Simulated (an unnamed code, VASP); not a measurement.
## Mn3PPt in two plane-wave programs

One calculation is typed for both programs; each brings its own data sets. How far apart do they land? The two relaxations start from unlike cells of this crystal (the structure described is the unnamed code's start), so only their ends are compared.

Method: plane waves, with VASP 6.6.1 beside it; PBE, in the unnamed code.

The structure was built from a prototype and need not be the compound's stable phase.

## 1. The starting structure

Symmetry: Pm-3m, No. 221, cubic system. The conventional cell has a = 4.167 Å, b = 4.167 Å, c = 4.167 Å, α = 90.00°, β = 90.00°, γ = 90.00°. Nearest to Pt lie 12 Mn at 2.95 Å. Nearest to Mn lie 2 P at 2.08 Å and 4 Pt at 2.95 Å and 8 Mn at 2.95 Å. Nearest to P lie 6 Mn at 2.08 Å. As first built, before any earlier steps moved the atoms or strained the cell (in the runner's words): all N replaced by P and Pd replaced by Pt in the Pm-3m structure of Mn3PdN. Farther neighbours are not listed.

## 2. The unnamed code: relaxation of cell and atoms, PBE

The unnamed code runs on its default PAW (the set named soft_2) files.

The relaxed volume is the usual yardstick between codes: in a stiff, nearly cubic crystal its relative difference is about their pressure difference at one cell divided by the bulk modulus.

Input file input.yaml:

```yaml
crystal:
  lattice:
    - [4.16747895, 0.0, 0.0]
    - [0.0, 4.16747895, 0.0]
    - [0.0, 0.0, 4.16747895]
  atoms:
    - { symbol: Pt, position: [0.0, 0.0, 0.0] }
    - { symbol: Mn, position: [0.5, 0.5, 0.0], spin: 4.0 }
    - { symbol: Mn, position: [0.5, 0.0, 0.5], spin: 4.0 }
    - { symbol: Mn, position: [0.0, 0.5, 0.5], spin: 4.0 }
    - { symbol: P, position: [0.5, 0.5, 0.5] }
magnetization:
  spin_polarized: true
kpoints:
  mp_grid: { grid: [6, 6, 6] }
scf:
  occupations: { method: fermi_dirac, width: 0.05 }
hamiltonian:
  xc: pbe
  pseudopotentials: { kind: paw }
output:
  forces: true
  stress: true
relax:
  f_tol: 0.02
  max_steps: 50
  cell: {}
```

The run is started by

```
dft run input.yaml --threads 2 --pin off --max-ram 5120MiB --backend cpu --events-out ev --progress --plain --runs-dir out
```

Numbers of over 12 decimals in the logs are rounded to 6 here.

Log:

```text
Engine: dft, aarch64-unknown-linux-gnu
Pseudopotentials: kind: paw
Pseudopotential: Pt, paw, valence charge 18, recommended cutoff 420 eV (normal), Pt.paw
Pseudopotential: Mn, paw, valence charge 15, recommended cutoff 420 eV (normal), Mn.paw
Pseudopotential: P, paw, valence charge 5, recommended cutoff 420 eV (normal), P.paw
Functional definition: PBE
  parameter kappa = 0.804
  parameter beta = 0.066725
  exchange = pbe_x(kappa = kappa, mu = beta*pi^2/3)
  correlation = pbe_c(beta = beta)
Crystal: 5 atoms, lattice volume = 72.380 Å³
Basis set: ecut = 420 eV, 1365 PW (Γ), exchange–correlation on 60×60×60 points (8 copies of the dense FFT grid, shifted against one another)
Bands: 48, of which v1, the nominal top of the filled ones, is band 34 counted from 1 (33 counted from 0)
Symmetry: 48 space group operations
Space group: Pm-3m (ITA 221), of the structure as read, at distance tolerance 4.2e-5 Å
Magnetic group: BNS 221.92 (UNI 1594), of the structure as read, at distance tolerance 4.2e-5 Å
k-points: 20 of 216
Non-local potential: Pt, projectors of the file, l = 0: 3, l = 1: 2, l = 2: 2, l = 3: 1
Non-local potential: Mn, projectors of the file, l = 0: 3, l = 1: 2, l = 2: 3, l = 3: 1
Non-local potential: P, projectors of the file, l = 0: 2, l = 1: 2, l = 2: 2
PAW form: soft (Blöchl's): semilocal exchange-correlation on the pseudo side does not see the compensation charge
PAW one-centre angular grid: Pt, 590 points (default); XC on 64 Gauss nodes
PAW one-centre angular grid: Mn, 590 points (default); XC on 64 Gauss nodes
PAW one-centre angular grid: P, 110 points (default); XC on 64 Gauss nodes
Initial density: superposition of atomic densities (chi_scale 0.1, normalization cell, long waves kept (reshape's long-wave potential 0.00 eV rms))
Starting moments: Σ|m| = 12 μB on 3 of 5 sites
Initial wavefunctions: pseudopotential atomic-orbital guess
Functional: x = pbe(κ = 0.804, μ = 0.219515), c = pbe(β = 0.066725)
SCF iter   1: F=—  HF=-24975.498587 eV  |F-HF|=—  |Δ(HF+E_count)|=         —  Δρ=1.18e-1 (↑1.03e-1 ↓1.18e-1)  dr2=7.55e1  dr2_m=7.74e-1  M=9.421 μB ∫|m|=10.227 μB  β_m=0.30  ethr=3.10e-3  ⟨swp⟩=6.1  Hψ=7623  notcnv=0  defer=3
Mixer restart at iter 1: flushing history
preconditioner: auto → Kerker (q_TF=auto, 2.700 Å⁻¹)  [metal: Δε(μ)=0.003 eV  Ē_g=7.933 eV  σ=0.050 eV  W_gap=0.01  n_scr=26 (ndim 8)  ℏωp=26.2 eV  f_vac=0.000  D(μ)=6.06/eV (n_scr^D=80)]
spin=Collinear: Kerker preconditioning applied to the charge; magnetization (m = ρ↑ − ρ↓) channel mixes plain (no charge-response kernel on spin).
SCF iter   2: F=—  HF=-24973.441742 eV  |F-HF|=—  |Δ(HF+E_count)|=    2.06e0  Δρ=4.49e-2 (↑3.06e-2 ↓4.49e-2)  dr2=7.19e0  dr2_m=4.26e-1  M=10.044 μB ∫|m|=10.426 μB  β_m=0.35  ethr=3.10e-3  ⟨swp⟩=3.2  Hψ=4112  notcnv=0  defer=165
SCF iter   3: F=—  HF=-24973.550132 eV  |F-HF|=—  |Δ(HF+E_count)|=   1.08e-1  Δρ=2.68e-2 (↑1.62e-2 ↓2.68e-2)  dr2=1.50e0  dr2_m=1.98e-1  M=10.039 μB ∫|m|=10.446 μB  β_m=0.54  ethr=3.10e-3  ⟨swp⟩=2.5  Hψ=2771  notcnv=0  defer=167
SCF iter   4: F=—  HF=-24974.009136 eV  |F-HF|=—  |Δ(HF+E_count)|=   4.59e-1  Δρ=1.56e-2 (↑1.56e-2 ↓1.21e-2)  dr2=1.35e-1  dr2_m=1.03e-1  M=9.580 μB ∫|m|=10.113 μB  β_m=0.59  ethr=2.20e-3  ⟨swp⟩=2.7  Hψ=2845  notcnv=0  defer=167
SCF iter   5: F=—  HF=-24973.952769 eV  |F-HF|=—  |Δ(HF+E_count)|=         —  Δρ=1.63e-2 (↑1.63e-2 ↓9.42e-3)  dr2=3.86e-2  dr2_m=1.01e-1  M=8.994 μB ∫|m|=9.585 μB  β_m=0.59  ethr=1.99e-4  ⟨swp⟩=3.2  Hψ=3706  notcnv=0  defer=160
Mixer restart at iter 5: flushing history
SCF iter   6: F=—  HF=-24974.016115 eV  |F-HF|=—  |Δ(HF+E_count)|=   6.33e-2  Δρ=4.81e-3 (↑4.39e-3 ↓4.81e-3)  dr2=5.86e-3  dr2_m=1.24e-2  M=9.010 μB ∫|m|=9.592 μB  β_m=0.72  ethr=5.67e-5  ⟨swp⟩=2.3  Hψ=3368  notcnv=0  defer=163
SCF iter   7: F=—  HF=-24974.041706 eV  |F-HF|=—  |Δ(HF+E_count)|=   2.56e-2  Δρ=5.19e-3 (↑5.19e-3 ↓1.40e-3)  dr2=1.03e-2  dr2_m=6.26e-3  M=8.930 μB ∫|m|=9.509 μB  β_m=0.68  ethr=8.62e-6  ⟨swp⟩=2.1  Hψ=3413  notcnv=0  defer=163
SCF iter   8: F=—  HF=-24974.039914 eV  |F-HF|=—  |Δ(HF+E_count)|=   1.79e-3  Δρ=4.66e-4 (↑4.66e-4 ↓4.34e-4)  dr2=8.00e-4  dr2_m=1.10e-5  M=8.947 μB ∫|m|=9.521 μB  β_m=0.84  ethr=8.62e-6  ⟨swp⟩=2.0  Hψ=3368  notcnv=0  defer=163
SCF iter   9: F=—  HF=-24974.039902 eV  |F-HF|=—  |Δ(HF+E_count)|=   1.18e-5  Δρ=2.23e-4 (↑8.10e-5 ↓2.23e-4)  dr2=5.62e-5  dr2_m=6.28e-6  M=8.939 μB ∫|m|=9.512 μB  β_m=0.92  ethr=1.18e-6  ⟨swp⟩=2.0  Hψ=2711  notcnv=0  defer=163
SCF iter  10: F=—  HF=-24974.039874 eV  |F-HF|=—  |Δ(HF+E_count)|=   2.78e-5  Δρ=7.70e-5 (↑7.70e-5 ↓5.17e-5)  dr2=1.49e-5  dr2_m=6.25e-7  M=8.937 μB ∫|m|=9.509 μB  β_m=0.96  ethr=8.27e-8  ⟨swp⟩=2.0  Hψ=2611  notcnv=0  defer=163
[...]
SCF iter   6: F=—  HF=-24974.204925 eV  |F-HF|=—  |Δ(HF+E_count)|=   8.28e-7  Δρ=5.32e-5 (↑3.75e-5 ↓5.32e-5)  dr2=9.10e-6  dr2_m=2.06e-7  M=9.739 μB ∫|m|=10.337 μB  β_m=0.93  ethr=4.07e-8  ⟨swp⟩=2.6  Hψ=3302  notcnv=0
SCF iter   7: F=—  HF=-24974.204926 eV  |F-HF|=—  |Δ(HF+E_count)|=   9.72e-7  Δρ=1.08e-5 (↑1.00e-5 ↓1.08e-5)  dr2=4.24e-7  dr2_m=1.25e-8  M=9.739 μB ∫|m|=10.337 μB  β_m=0.97  ethr=1.34e-8  ⟨swp⟩=2.0  Hψ=2447  notcnv=0
SCF iter   8: F=—  HF=-24974.204926 eV  |F-HF|=—  |Δ(HF+E_count)|=   3.90e-8  Δρ=9.71e-6 (↑7.95e-6 ↓9.71e-6)  dr2=3.84e-7  dr2_m=3.84e-9  M=9.739 μB ∫|m|=10.337 μB  β_m=0.98  ethr=6.23e-10  ⟨swp⟩=2.0  Hψ=3067  notcnv=0
SCF iter   9: F=-24974.204926 eV  HF=-24974.204926 eV  |F-HF|=6.25e-8  |Δ(HF+E_count)|=   4.84e-9  Δρ=3.93e-6 (↑2.48e-6 ↓3.93e-6)  dr2=6.87e-8  dr2_m=6.88e-10  M=9.739 μB ∫|m|=10.337 μB  ethr=5.65e-10  ⟨swp⟩=2.8  Hψ=5908  notcnv=0
SCF 3 converged in 9 iterations: F = -24974.204926 eV  dr2 = 6.87e-8
relax step   3: F+E_penalty+E_count = -24974.20492628 eV  Δ(F+E_penalty+E_count) = -1.685e-2 eV  max|allowed force component| = 1.374e-28 eV/Å  Δτ_max = 0.0000 Å  P = +0.176 GPa  Ω = 78.358 Å³  energy of the carried Pulay correction = -2.119e-3 eV  (9 SCF iters, dr2 threshold 5.00e-7 eV, accepted)
[...]
relax step   4: F+E_penalty+E_count = -24974.20495517 eV  Δ(F+E_penalty+E_count) = -2.890e-5 eV  max|allowed force component| = 3.445e-29 eV/Å  Δτ_max = 0.0000 Å  P = +0.003 GPa  Ω = 78.490 Å³  energy of the carried Pulay correction = -2.164e-3 eV  (7 SCF iters, dr2 threshold 7.78e-8 eV, accepted)
[...]
relax step   5: F+E_penalty+E_count = -24974.20732052 eV  Δ(F+E_penalty+E_count) = -2.365e-3 eV  max|allowed force component| = 1.820e-29 eV/Å  Δτ_max = 0.0000 Å  P = +0.023 GPa  Ω = 78.490 Å³  stress off target by 2.35e-2 GPa  SCF on the basis re-selected at this cell (its energy is not comparable with the rows above)  (10 SCF iters)
basis re-selected at this cell: Δ(F+E_penalty+E_count) = -2.365e-3 eV, ΔP = +0.021 GPa vs the last step (what re-selecting the basis moved, of the pressure what is left beyond the Pulay correction that the steps carried, after the strain that the cell walked since its last selection, with what the two solves' SCF thresholds leave and, on support functions, any second-order correction that the steps lacked; it is no m [...]
SCF converged after 10 iterations
Magnetization: 9.7526 μB (38.8763 up, 29.1237 down)
Absolute magnetization: 10.3524 μB (∫|ρ↑−ρ↓|, with the PAW one-centre terms)
Spin contamination: 0.2515 ħ² per cell (⟨S²⟩ above its minimum at these occupations)
Per-site moments (μB) at R_I (Å): [(0.338123, 1.248860), (2.888151, 0.883077), (2.888151, 0.883077), (2.888151, 0.883077), (-0.102946, 0.883077)]
Free energy (F): -24974.207321 eV
Harris-Foulkes:  -24974.207321 eV  (|F-HF|=7.28e-12)
Internal energy: -24974.178585 eV  (E = F + TS)
E sigma→0 (E₀):  -24974.192953 eV
Entropy (-TS):   -0.028736 eV (-5.747 meV/atom)
Fermi energy:    13.877440 eV
--- Per-component energies (eV) ---
  E_band       = -998.478225
  E_kinetic    = 1622.468987
  E_local      = -8138.062453  (includes V_loc(G=0)·N_el)
  E_nonlocal   = 973.085826
  E_hartree    = 3273.752303
  E_xc         = -662.060135
  E_vxc        = -796.841067  (∫ρ·V_xc dr)
  E_paw        = -13933.113172  (= ΣΔE_a)
  E_vpaw       = -1206.634413  (= ΣTr[D̂ρ^β])
  E_aug_tail   = 0.000192  (compensation charges beyond the density's cutoff)
  E_ewald      = -8110.250133
  E_smearing   = -0.028736  (= −TS)
  E_closure    = 0.000000  (closes the sum)
  Σ components = -24974.207321   (vs F -24974.207321, Δ=0.00e0)
--- Forces (eV/Å), atoms counted from 1 ---
  atom   1  Pt     0.00000000    -0.00000000     0.00000000
  atom   2  Mn     0.00000000     0.00000000    -0.00000000
  atom   3  Mn     0.00000000     0.00000000     0.00000000
  atom   4  Mn     0.00000000    -0.00000000     0.00000000
  atom   5  P     -0.00000000    -0.00000000    -0.00000000
  max |Σ_I F_I| component: 3.10e-29 eV/Å
--- Stress (GPa, compression-positive) ---
        0.023485      -0.000000      -0.000000
       -0.000000       0.023485       0.000000
       -0.000000       0.000000       0.023485
  P = ⅓ Tr σ = 0.0235 GPa (0.235 kbar)
--- Relaxed structure (4 steps of the walk, 4 accepted, 1 SCFs on fresh bases) ---
  F+E_penalty+E_count = -24974.20732052 eV   max|allowed force component| = 1.820e-29 eV/Å   (the final SCF, on the basis selected at the relaxed cell)
  cell:  # Å, volume = 78.4900 Å³
    - [4.281587, 0, 0]
    - [0, 4.281587, 0]
    - [0, 0, 4.281587]
  atoms:
    - { symbol: Pt, position: [0, 0, 0] }
    - { symbol: Mn, position: [0.5, 0.5, 0] }
    - { symbol: Mn, position: [0.5, 0, 0.5] }
    - { symbol: Mn, position: [0, 0.5, 0.5] }
    - { symbol: P, position: [0.5, 0.5, 0.5] }
```

Run time: 30 s. Hardware: 2 threads of Arm Neoverse V1, shared host.

The column dr2 measures how far the density is from self-consistency, as an energy; F and HF (Harris–Foulkes) agree once it is small.

[end of part 1 of 2]

[Lines on the potential files, build, host, timing and source positions are cut from VASP's logs without a mark.]

[Logs are printed without paths, hosts, clocks, repeated set-up lines and the standing remarks that a program may print on its own settings, such as how far it seeks lower states.]

[Hosts, paths, dates, database ids (printed as entryN), source tags and the programs' standing remarks are cut or masked in the printed files.]

[VASP runs that did not converge can be left out without a line of their own.]
